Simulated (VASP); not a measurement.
# Band-edge properties of Rb2O, part 8 of 10

Aim: the gap of Rb2O, the masses at its band edges and their response to strain. The start is a computed cell from the Materials Project.

VASP 6.6.1, plane waves and PAW; the level of theory is named at each step.

So far, least gap on mesh and path (eV): step 3 (bands on a dense mesh) 0.357; step 8 (bands on the mesh of the strain series) 0.356; step 10 (bands of the strained cell, strain hydrostatic -0.5 %) 0.369; step 12 (bands of the strained cell, strain hydrostatic 0.5 %) 0.346; step 16 (bands of the strained cell, strain along x 0.5 %) 0.353.

## (18) Bands of the strained cell

Level of this step: LDA; plane waves and PAW (Rb_sv, O) (VASP).

The input, INCAR:

```
SYSTEM = Rb2O
PREC = Accurate
ENCUT = 520
EDIFF = 1E-06
NELM = 100
ISMEAR = 0
SIGMA = 0.02
LREAL = .FALSE.
ALGO = Normal
GGA = CA
NBANDS = 25
LORBIT = 11
LWAVE = .FALSE.
LCHARG = .FALSE.
KPAR = 4
ISIF = 2
```

The input, POSCAR:

```
Rb2O
1.0
    2.1624879810      1.2422704529      5.9389880000
   -2.1624879810      1.2422704529      5.9389880000
    0.0000000000     -2.4845409058      5.9389880000
Rb O
2 1
Direct
    0.2668658027      0.2668658027      0.2668507028
    0.7331341973      0.7331341973      0.7331492972
    0.0000000000      0.0000000000      0.0000000000
```

The input, KPOINTS:

```
Automatic mesh
0
Gamma
8 8 8
0 0 0
```

The input, KPOINTS_OPT:

```
Line mode
16
Line-mode
Reciprocal
  0.00000000   0.00000000   0.00000000 GAMMA
 -0.50000000  -0.50000000  -1.00000000 Y

 -0.50000000  -0.50000000  -1.00000000 Y
 -0.69583531  -0.69583531  -1.10832939 F

 -0.69583531  -0.69583531  -1.10832939 F
  0.00000000   0.00000000  -0.50000000 L

  0.00000000   0.00000000  -0.50000000 L
  0.19528957  -0.19528957  -0.50000000 I

  0.80471043   0.19528957   0.50000000 I1
  0.50000000   0.50000000   0.50000000 Z

  0.50000000   0.50000000   0.50000000 Z
  0.69583531   0.69583531   0.10832939 F1

 -0.50000000  -0.50000000  -1.00000000 Y
 -0.39309801  -0.60690199  -1.00000000 X1

  0.39309801  -0.39309801   0.00000000 X
  0.00000000   0.00000000   0.00000000 GAMMA

  0.00000000   0.00000000   0.00000000 GAMMA
  0.00000000  -0.50000000  -0.50000000 N

  0.50000000   0.00000000   0.00000000 M
  0.00000000   0.00000000   0.00000000 GAMMA
```

PAW data sets: Rb_sv and O (LDA family, release 64).

The run is started by

```
$ mpirun -np 4 vasp_std
```

The program printed:

```text
[... set-up lines as in an earlier step ...]
 entering main loop
       N       E                     dE             d eps       ncg     rms          rms(c)
DAV:   1     0.117160975270E+03    0.11716E+03   -0.10311E+04  7500   0.827E+02
DAV:   2    -0.934323705647E+01   -0.12650E+03   -0.12038E+03 10442   0.187E+02
DAV:   3    -0.164616075364E+02   -0.71184E+01   -0.70839E+01 10529   0.404E+01
DAV:   4    -0.165785508296E+02   -0.11694E+00   -0.11686E+00 10565   0.417E+00
[...]
DAV:  15    -0.108331320229E+02    0.55423E-04   -0.26369E-04  9198   0.436E-02    0.530E-03
DAV:  16    -0.108331331772E+02   -0.11543E-05   -0.74190E-06  8421   0.114E-02    0.513E-03
DAV:  17    -0.108331326423E+02    0.53491E-06   -0.14383E-06  5004   0.309E-03
   1 F= -.10833133E+02 E0= -.10833133E+02  d E =-.166201E-26
 Start KPOINTS_OPT (optional k-point list driver)
k-point batch [1-150\160]
       N       E                     dE             ncg
DAV:   1    -0.209277404518E+05   -0.10510E+06     7500
DAV:   2    -0.377108414797E+05   -0.16783E+05    10111
DAV:   3    -0.388751546774E+05   -0.11643E+04    10679
DAV:   4    -0.389027114477E+05   -0.27557E+02    10494
DAV:   5    -0.389032994932E+05   -0.58805E+00    10501
DAV:   6    -0.389033070385E+05   -0.75453E-02    10720
DAV:   7    -0.389033071062E+05   -0.67731E-04     9201
DAV:   8    -0.389033071069E+05   -0.63233E-06     6718
k-point batch [151-160\160]
       N       E                     dE             ncg
DAV:   1     0.799151196143E+05   -0.31118E+04      500
DAV:   2     0.788254504146E+05   -0.10897E+04      664
DAV:   3     0.787510995082E+05   -0.74351E+02      741
DAV:   4     0.787492474110E+05   -0.18521E+01      703
DAV:   5     0.787492243069E+05   -0.23104E-01      672
DAV:   6     0.787492239651E+05   -0.34180E-03      719
DAV:   7     0.787492239601E+05   -0.50048E-05      584
DAV:   8     0.787492239600E+05   -0.37704E-07      464
```

Run time: 2.4 min. Hardware: 4 MPI ranks of Intel Xeon 6975P-C (Granite Rapids), shared host; peak memory 2.4 GiB.

From OUTCAR (step 18):

```text
  Total       -1.1613690     -1.1035771     -0.4434941      0.0000000      0.0024607      0.0000000
  in kB      -19.4378059    -18.4705450     -7.4227509      0.0000000      0.0411851      0.0000000
  external PRESSURE =     -15.1103673 kB  Pullay stress =       0.0000000 kB

 POSITION                                       TOTAL-FORCE (eV/Angst)
 -----------------------------------------------------------------------------------
      0.00000      0.00004      4.75465         0.000000     -0.000022      0.000639
      0.00000     -0.00004     13.06232         0.000000      0.000022     -0.000639
      0.00000      0.00000      0.00000         0.000000      0.000000     -0.000000
 -----------------------------------------------------------------------------------
    total drift:                                0.000000     -0.000000      0.000000

  FREE ENERGIE OF THE ION-ELECTRON SYSTEM (eV)
  ---------------------------------------------------
  free  energy   TOTEN  =       -10.8331326423 eV

  energy  without entropy=      -10.8331326423  energy(sigma->0) =      -10.83313264

[... 2 parts as in an earlier step ...]

[... 1 further part left out ...]
[key lines of the parts left out:]
E-fermi :   0.1843
```

Electronic bands along the path, in eV, zero at the valence-band top; v1 is the highest filled band, c1 the lowest empty one:

| point | v3 | v2 | v1 | c1 | c2 | c3 | c4 |
| --- | --- | --- | --- | --- | --- | --- | --- |
| Γ | -0.84 | -0.49 | -0.48 | 0.35 | 4.54 | 5.57 | 5.60 |
| 0.47 of the way | -0.66 | -0.45 | -0.33 | 1.68 | 4.29 | 4.95 | 5.12 |
| Y | -0.73 | -0.15 | 0.00 | 2.60 | 3.43 | 3.88 | 5.88 |
| 0.53 of the way | -0.73 | -0.16 | -0.02 | 2.57 | 3.45 | 4.03 | 5.80 |
| F | -0.74 | -0.17 | -0.06 | 2.45 | 3.58 | 4.29 | 5.71 |
| 0.53 of the way | -0.66 | -0.16 | -0.02 | 2.58 | 3.45 | 4.06 | 5.71 |
| L | -0.55 | -0.14 | -0.04 | 2.69 | 3.36 | 4.51 | 5.80 |
| 0.53 of the way | -0.35 | -0.18 | -0.12 | 2.78 | 3.40 | 4.83 | 4.84 |
| I | -0.30 | -0.24 | -0.13 | 2.97 | 3.58 | 3.79 | 5.34 |
| jump to I1 | -0.30 | -0.24 | -0.13 | 2.97 | 3.58 | 3.79 | 5.34 |
| 0.53 of the way | -0.70 | -0.45 | -0.26 | 2.04 | 4.18 | 4.48 | 4.99 |
| Z | -1.02 | -0.47 | -0.46 | 1.87 | 3.31 | 5.19 | 6.21 |
| 0.47 of the way | -0.73 | -0.29 | -0.28 | 2.07 | 4.00 | 4.74 | 4.82 |
| F1 | -0.74 | -0.17 | -0.06 | 2.45 | 3.58 | 4.29 | 5.71 |
| jump to Y | -0.73 | -0.15 | 0.00 | 2.60 | 3.43 | 3.88 | 5.88 |
| 0.47 of the way | -0.66 | -0.17 | -0.02 | 2.68 | 3.47 | 3.85 | 5.81 |
| X1 | -0.46 | -0.20 | -0.07 | 2.89 | 3.63 | 3.68 | 5.60 |
| jump to X | -0.46 | -0.20 | -0.07 | 2.89 | 3.63 | 3.68 | 5.60 |
| 0.47 of the way | -0.49 | -0.42 | -0.12 | 2.08 | 4.31 | 4.52 | 5.09 |
| Γ | -0.84 | -0.49 | -0.48 | 0.35 | 4.54 | 5.57 | 5.60 |
| 0.47 of the way | -0.85 | -0.40 | -0.32 | 1.56 | 4.17 | 5.10 | 5.74 |
| N | -0.73 | -0.15 | 0.00 | 2.59 | 3.41 | 3.89 | 5.88 |
| jump to M | -0.55 | -0.14 | -0.05 | 2.68 | 3.34 | 4.50 | 5.79 |
| 0.47 of the way | -0.68 | -0.41 | -0.29 | 1.57 | 4.42 | 4.72 | 5.95 |
| Γ | -0.84 | -0.49 | -0.48 | 0.35 | 4.54 | 5.57 | 5.60 |

Of the projections kept (Rb, O), the largest for each band there; the rest of the weight can lie on other orbitals:

| point | v3 | v2 | v1 | c1 | c2 | c3 | c4 |
| --- | --- | --- | --- | --- | --- | --- | --- |
| Γ | O 0.92 | O 0.92 | O 0.91 | Rb 0.84 | O 0.59 | Rb 1.00 | Rb 1.00 |
| Y | O 0.90 | O 0.91 | O 0.91 | Rb 0.98 | O 0.53 | Rb 0.99 | Rb 0.82 |
| F | O 0.90 | O 0.91 | O 0.91 | Rb 0.59 | Rb 0.84 | Rb 0.82 | Rb 0.84 |
| L | O 0.91 | O 0.90 | O 0.90 | Rb 0.81 | Rb 0.97 | Rb 0.99 | Rb 0.58 |
| I | O 0.91 | O 0.89 | O 0.92 | Rb 0.94 | Rb 0.91 | Rb 0.71 | Rb 0.93 |
| I1 | O 0.91 | O 0.89 | O 0.92 | Rb 0.94 | Rb 0.91 | Rb 0.71 | Rb 0.93 |

The electronic bands as a text plot (rows in eV, shown from -1.0 to 6.4 only; labels by their first letter):

```
    6.2 | +    +     +   ++++++  +++  +++    ++             + +
    5.9 |  +    +++++  +        +   +   +++++          ++++++++
    5.6 |+++   +  +  ++ +              + + ++     +++++ ++     ++
    5.3 |  +  +          + +++    +   +      +  ++    +        +
    5.0 |   ++            +   ++ + + +        ++       +      +
    4.7 |+   +          ++      +   ++         ++  ++   +    +  +
    4.4 | +++++   +   ++  +   ++      +  +    +++++  ++    +++++
    4.1 |      +++ +++     + +++     + ++    +         + ++ +
    3.7 |     +             ++  +   + +   +++++         +  +
    3.4 |      +++++++++++++     +++   ++++++            ++
    3.1 |
    2.8 |              ++++++              +++
    2.5 |      ++++++++      +         ++++   +          +++
    2.2 |     +               +       +        +        +   +
    1.9 |    +                 +++++++          +      +
    1.6 |   +                                                +
    1.3 |  +                                     +            +
    1.0 |                                             +
    0.7 | +                                       +  +         +
    0.4 |+                                         ++           +
    0.1 |      ***********             *****             ***
   -0.2 |  **********************   **************    *********
   -0.6 |*******     *****   ******** *** **   ********    ******
   -0.9 |***    *****           ******   *        *********    **
         Γ      Y F    L  I|I     Z     F|X|X       Γ    N|M    Γ
```

The path shows an indirect gap of 0.35 eV (valence top at Y, conduction bottom at Γ). The least direct gap is 0.84 eV.

## (19) Strained cell, atoms relaxed

Edit INCAR of step 18 so:

```diff
@@ -10,3 +10,3 @@
 GGA = CA
-NBANDS = 25
+NBANDS = 18
 LORBIT = 11
@@ -15,2 +15,5 @@
 KPAR = 4
+IBRION = 2
+NSW = 30
 ISIF = 2
+EDIFFG = -0.003
```

The input, POSCAR:

```
Rb2O
1.0
    2.1624879810      1.2547555831      5.9389880000
   -2.1624879810      1.2547555831      5.9389880000
    0.0000000000     -2.5095111662      5.9389880000
Rb O
2 1
Direct
    0.2671446482      0.2671446482      0.2671446482
    0.7328553518      0.7328553518      0.7328553518
    0.0000000000      0.0000000000      0.0000000000
```

KPOINTS is that of step 18.

The run is started by

```
$ mpirun -np 4 vasp_std
```

The program printed:

```text
[... set-up lines as in an earlier step ...]
 entering main loop
       N       E                     dE             d eps       ncg     rms          rms(c)
DAV:   1     0.134603060939E+03    0.13460E+03   -0.10812E+04  5400   0.115E+03
DAV:   2    -0.680339977238E+01   -0.14141E+03   -0.13770E+03  7436   0.233E+02
DAV:   3    -0.163910679589E+02   -0.95877E+01   -0.95680E+01  7648   0.606E+01
DAV:   4    -0.165584796036E+02   -0.16741E+00   -0.16732E+00  7938   0.691E+00
[...]
DAV:  15    -0.108213900636E+02    0.60211E-04   -0.45355E-04  5872   0.664E-02    0.250E-03
DAV:  16    -0.108213911483E+02   -0.10847E-05   -0.11026E-05  6544   0.154E-02    0.361E-03
DAV:  17    -0.108213910525E+02    0.95787E-07   -0.64188E-07  3752   0.376E-03
   1 F= -.10821391E+02 E0= -.10821391E+02  d E =-.108214E+02
[...]
2 F= -.10821409E+02 E0= -.10821409E+02  d E =-.182924E-04
[...]
3 F= -.10821447E+02 E0= -.10821447E+02  d E =-.555437E-04
[...]
4 F= -.10821442E+02 E0= -.10821442E+02  d E =-.506581E-04
[...]
5 F= -.10821458E+02 E0= -.10821458E+02  d E =-.664717E-04
[...]
reached required accuracy - stopping structural energy minimisation
```

Wall time 2.2 min (4 MPI ranks); peak memory 1.8 GiB; 7.8 min of CPU time.

OUTCAR, selected parts (step 19):

```text
  Total       -1.2067424     -1.2640402     -0.4618701      0.0000000     -0.0028089      0.0000000
  in kB      -19.9962527    -20.9457023     -7.6533900      0.0000000     -0.0465454      0.0000000
  external PRESSURE =     -16.1984483 kB  Pullay stress =       0.0000000 kB

 POSITION                                       TOTAL-FORCE (eV/Angst)
 -----------------------------------------------------------------------------------
      0.00000      0.00016      4.76434        -0.000000      0.000114     -0.000302
      0.00000     -0.00016     13.05262        -0.000000     -0.000114      0.000302
      0.00000      0.00000      0.00000         0.000000     -0.000000      0.000000
 -----------------------------------------------------------------------------------
    total drift:                                0.000000     -0.000000      0.000000

  FREE ENERGIE OF THE ION-ELECTRON SYSTEM (eV)
  ---------------------------------------------------
  free  energy   TOTEN  =       -10.8214575243 eV

  energy  without entropy=      -10.8214575243  energy(sigma->0) =      -10.82145752

[... 2 parts as in an earlier step ...]

[... 2 further parts left out ...]
[key lines of the parts left out:]
E-fermi :   0.1770
```

## (20) Bands of the strained cell

Edit INCAR of step 19 so:

```diff
@@ -10,3 +10,3 @@
 GGA = CA
-NBANDS = 18
+NBANDS = 25
 LORBIT = 11
@@ -15,5 +15,2 @@
 KPAR = 4
-IBRION = 2
-NSW = 30
 ISIF = 2
-EDIFFG = -0.003
```

The input, POSCAR:

```
Rb2O
1.0
    2.1624879810      1.2547555831      5.9389880000
   -2.1624879810      1.2547555831      5.9389880000
    0.0000000000     -2.5095111662      5.9389880000
Rb O
2 1
Direct
    0.2674259189      0.2674259189      0.2673625313
    0.7325740811      0.7325740811      0.7326374687
    0.0000000000      0.0000000000      0.0000000000
```

KPOINTS is that of step 19.

The input, KPOINTS_OPT:

```
Line mode
16
Line-mode
Reciprocal
  0.00000000   0.00000000   0.00000000 GAMMA
  0.50000000   0.50000000   1.00000000 Y

  0.50000000   0.50000000   1.00000000 Y
  0.69642456   0.69642456   1.10715089 F

  0.69642456   0.69642456   1.10715089 F
  0.00000000   0.00000000   0.50000000 L

  0.00000000   0.00000000   0.50000000 L
  0.19695632  -0.19695632   0.50000000 I

 -0.19695632  -0.80304368  -0.50000000 I1
 -0.50000000  -0.50000000  -0.50000000 Z

 -0.50000000  -0.50000000  -0.50000000 Z
 -0.69642456  -0.69642456  -0.10715089 F1

  0.50000000   0.50000000   1.00000000 Y
  0.60856874   0.39143126   1.00000000 X1

  0.39143126  -0.39143126   0.00000000 X
  0.00000000   0.00000000   0.00000000 GAMMA

  0.00000000   0.00000000   0.00000000 GAMMA
  0.50000000   0.00000000   0.50000000 N

  0.00000000  -0.50000000   0.00000000 M
  0.00000000   0.00000000   0.00000000 GAMMA
```

The run is started by

```
$ mpirun -np 4 vasp_std
```

The program printed:

```text
[... set-up lines as in an earlier step ...]
 entering main loop
       N       E                     dE             d eps       ncg     rms          rms(c)
DAV:   1     0.116844138774E+03    0.11684E+03   -0.10280E+04  7500   0.827E+02
DAV:   2    -0.939755637306E+01   -0.12624E+03   -0.12033E+03 10604   0.187E+02
DAV:   3    -0.164433971914E+02   -0.70458E+01   -0.70126E+01 10417   0.402E+01
DAV:   4    -0.165664399040E+02   -0.12304E+00   -0.12295E+00 10629   0.420E+00
[...]
DAV:  15    -0.108214570182E+02    0.73254E-04   -0.33288E-04  9231   0.486E-02    0.761E-03
DAV:  16    -0.108214581819E+02   -0.11637E-05   -0.97732E-06  8445   0.127E-02    0.596E-03
DAV:  17    -0.108214576553E+02    0.52663E-06   -0.10784E-06  5271   0.280E-03
   1 F= -.10821458E+02 E0= -.10821458E+02  d E =-.312880E-15
 Start KPOINTS_OPT (optional k-point list driver)
k-point batch [1-150\160]
       N       E                     dE             ncg
DAV:   1    -0.210530469371E+05   -0.10606E+06     7500
DAV:   2    -0.378319100072E+05   -0.16779E+05    10098
DAV:   3    -0.390145618337E+05   -0.11827E+04    10784
DAV:   4    -0.390442842943E+05   -0.29722E+02    10597
DAV:   5    -0.390448234206E+05   -0.53913E+00    10604
DAV:   6    -0.390448304870E+05   -0.70664E-02    10719
DAV:   7    -0.390448305344E+05   -0.47397E-04     9180
DAV:   8    -0.390448305350E+05   -0.62054E-06     6658
k-point batch [151-160\160]
       N       E                     dE             ncg
DAV:   1     0.808486417013E+05   -0.32048E+04      500
DAV:   2     0.797312305485E+05   -0.11174E+04      657
DAV:   3     0.796539181263E+05   -0.77312E+02      742
DAV:   4     0.796524895895E+05   -0.14285E+01      695
DAV:   5     0.796524708769E+05   -0.18713E-01      720
DAV:   6     0.796524705886E+05   -0.28823E-03      664
DAV:   7     0.796524705853E+05   -0.33479E-05      600
DAV:   8     0.796524705852E+05   -0.37471E-07      416
```

Wall time 2.2 min (4 MPI ranks); peak memory 2.4 GiB.

OUTCAR, selected parts (step 20):

```text
  Total       -1.1973913     -1.2546781     -0.4482897      0.0000000     -0.0028023      0.0000000
  in kB      -19.8413017    -20.7905682     -7.4283582      0.0000000     -0.0464351      0.0000000
  external PRESSURE =     -16.0200760 kB  Pullay stress =       0.0000000 kB

 POSITION                                       TOTAL-FORCE (eV/Angst)
 -----------------------------------------------------------------------------------
      0.00000      0.00016      4.76434        -0.000000      0.000123      0.000589
      0.00000     -0.00016     13.05262        -0.000000     -0.000123     -0.000589
      0.00000      0.00000      0.00000         0.000000      0.000000      0.000000
 -----------------------------------------------------------------------------------
    total drift:                                0.000000     -0.000000      0.000000

  FREE ENERGIE OF THE ION-ELECTRON SYSTEM (eV)
  ---------------------------------------------------
  free  energy   TOTEN  =       -10.8214576553 eV

  energy  without entropy=      -10.8214576553  energy(sigma->0) =      -10.82145766

[... 2 parts as in an earlier step ...]

[... 1 further part left out ...]
[key lines of the parts left out:]
E-fermi :   0.1090
```

Electronic bands along the path, in eV, zero at the valence-band top; v1 is the highest filled band, c1 the lowest empty one:

| point | v3 | v2 | v1 | c1 | c2 | c3 | c4 |
| --- | --- | --- | --- | --- | --- | --- | --- |
| Γ | -0.83 | -0.49 | -0.48 | 0.35 | 4.53 | 5.54 | 5.57 |
| 0.47 of the way | -0.65 | -0.45 | -0.32 | 1.68 | 4.26 | 4.93 | 5.10 |
| Y | -0.72 | -0.14 | 0.00 | 2.58 | 3.40 | 3.91 | 5.84 |
| 0.47 of the way | -0.72 | -0.15 | -0.02 | 2.56 | 3.42 | 4.02 | 5.79 |
| F | -0.73 | -0.16 | -0.07 | 2.42 | 3.57 | 4.30 | 5.69 |
| 0.47 of the way | -0.68 | -0.15 | -0.03 | 2.55 | 3.44 | 4.02 | 5.70 |
| L | -0.55 | -0.13 | -0.05 | 2.68 | 3.33 | 4.48 | 5.80 |
| 0.53 of the way | -0.34 | -0.17 | -0.13 | 2.76 | 3.37 | 4.82 | 4.84 |
| I | -0.31 | -0.23 | -0.12 | 2.96 | 3.56 | 3.78 | 5.33 |
| jump to I1 | -0.31 | -0.23 | -0.12 | 2.96 | 3.56 | 3.78 | 5.33 |
| 0.47 of the way | -0.64 | -0.42 | -0.21 | 2.12 | 4.07 | 4.63 | 4.82 |
| Z | -1.00 | -0.47 | -0.46 | 1.87 | 3.30 | 5.16 | 6.18 |
| 0.47 of the way | -0.72 | -0.30 | -0.27 | 2.08 | 3.98 | 4.73 | 4.80 |
| F1 | -0.73 | -0.16 | -0.07 | 2.42 | 3.57 | 4.30 | 5.69 |
| jump to Y | -0.72 | -0.14 | 0.00 | 2.58 | 3.40 | 3.91 | 5.84 |
| 0.47 of the way | -0.65 | -0.16 | -0.02 | 2.66 | 3.44 | 3.88 | 5.77 |
| X1 | -0.44 | -0.20 | -0.08 | 2.88 | 3.61 | 3.69 | 5.56 |
| jump to X | -0.44 | -0.20 | -0.08 | 2.88 | 3.61 | 3.69 | 5.56 |
| 0.53 of the way | -0.56 | -0.48 | -0.16 | 1.85 | 4.46 | 4.59 | 5.17 |
| Γ | -0.83 | -0.49 | -0.48 | 0.35 | 4.53 | 5.54 | 5.57 |
| 0.47 of the way | -0.83 | -0.39 | -0.32 | 1.56 | 4.16 | 5.11 | 5.69 |
| N | -0.72 | -0.15 | 0.00 | 2.60 | 3.42 | 3.90 | 5.84 |
| jump to M | -0.54 | -0.13 | -0.04 | 2.68 | 3.34 | 4.49 | 5.80 |
| 0.47 of the way | -0.67 | -0.41 | -0.29 | 1.56 | 4.41 | 4.73 | 5.89 |
| Γ | -0.83 | -0.49 | -0.48 | 0.35 | 4.53 | 5.54 | 5.57 |

Of the projections kept (Rb, O), the largest for each band there; the rest of the weight can lie on other orbitals:

| point | v3 | v2 | v1 | c1 | c2 | c3 | c4 |
| --- | --- | --- | --- | --- | --- | --- | --- |
| Γ | O 0.92 | O 0.92 | O 0.92 | Rb 0.84 | O 0.59 | Rb 1.00 | Rb 1.00 |
| Y | O 0.90 | O 0.91 | O 0.91 | Rb 0.99 | O 0.53 | Rb 0.99 | Rb 0.81 |
| F | O 0.90 | O 0.91 | O 0.91 | Rb 0.58 | Rb 0.84 | Rb 0.82 | Rb 0.84 |
| L | O 0.91 | O 0.91 | O 0.90 | Rb 0.79 | Rb 0.97 | Rb 0.99 | Rb 0.58 |
| I | O 0.91 | O 0.89 | O 0.92 | Rb 0.94 | Rb 0.91 | Rb 0.70 | Rb 0.93 |
| I1 | O 0.91 | O 0.89 | O 0.92 | Rb 0.94 | Rb 0.91 | Rb 0.70 | Rb 0.93 |

The electronic bands as a text plot (rows in eV, shown from -1.0 to 6.4 only; labels by their first letter):

```
    6.2 | +    +     +   ++++++  +++   ++    ++             + +
    5.9 |  +    +++++  +            +    ++++           ++++++
    5.6 |+++   +  ++ ++ +    +  +      +++ ++     ++++++++    +++
    5.3 |  +  +          + ++     +   +      +  +++   +        +
    5.0 |   ++            +   ++ + + +        ++       +      +
    4.7 |    +           ++         +           +  ++   +    +  +
    4.4 |++++ +   +   +++     +++    ++  +    +++++  ++  + +++++
    4.1 |    + +++ +++     +  +++    + ++    +         +  + +
    3.8 |     +             ++      + +   +++++         +  +
    3.4 |      +++++++++++++     +++   ++++++            ++
    3.1 |
    2.8 |               +++++              +++
    2.5 |      +++++++++     +         ++++   +          +++
    2.2 |     +               +       +        +        +   +
    1.9 |    +                 +++++++          +      +
    1.6 |   +                                                +
    1.3 |  +                                     +            +
    1.0 |                                             +
    0.7 | +                                       +  +         +
    0.4 |+                                         ++           +
    0.1 |      **********              *****             **
   -0.2 |   *********************    *************     ********
   -0.5 |*******     *****   ******** *** **   ********    ******
   -0.8 |***    *****          *******   *        *********   ***
         Γ      Y F    L   I|I    Z     F|X|X       Γ    N|M    Γ
```

The path shows an indirect gap of 0.35 eV (valence top at N, conduction bottom at Γ). The least direct gap is 0.84 eV.

[end of part 8 of 10]

[Lines on the potential files, build, host, timing and source positions are cut from VASP's logs without a mark.]

[Logs are printed without paths, hosts, clocks, repeated set-up lines and the standing remarks that a program may print on its own settings, such as how far it seeks lower states.]

[Hosts, paths, dates, database ids (printed as entryN), source tags and the programs' standing remarks are cut or masked in the printed files.]

[In band tables of VASP the shares of atoms and orbitals are scaled to a sum of 1 inside the atoms' spheres.]
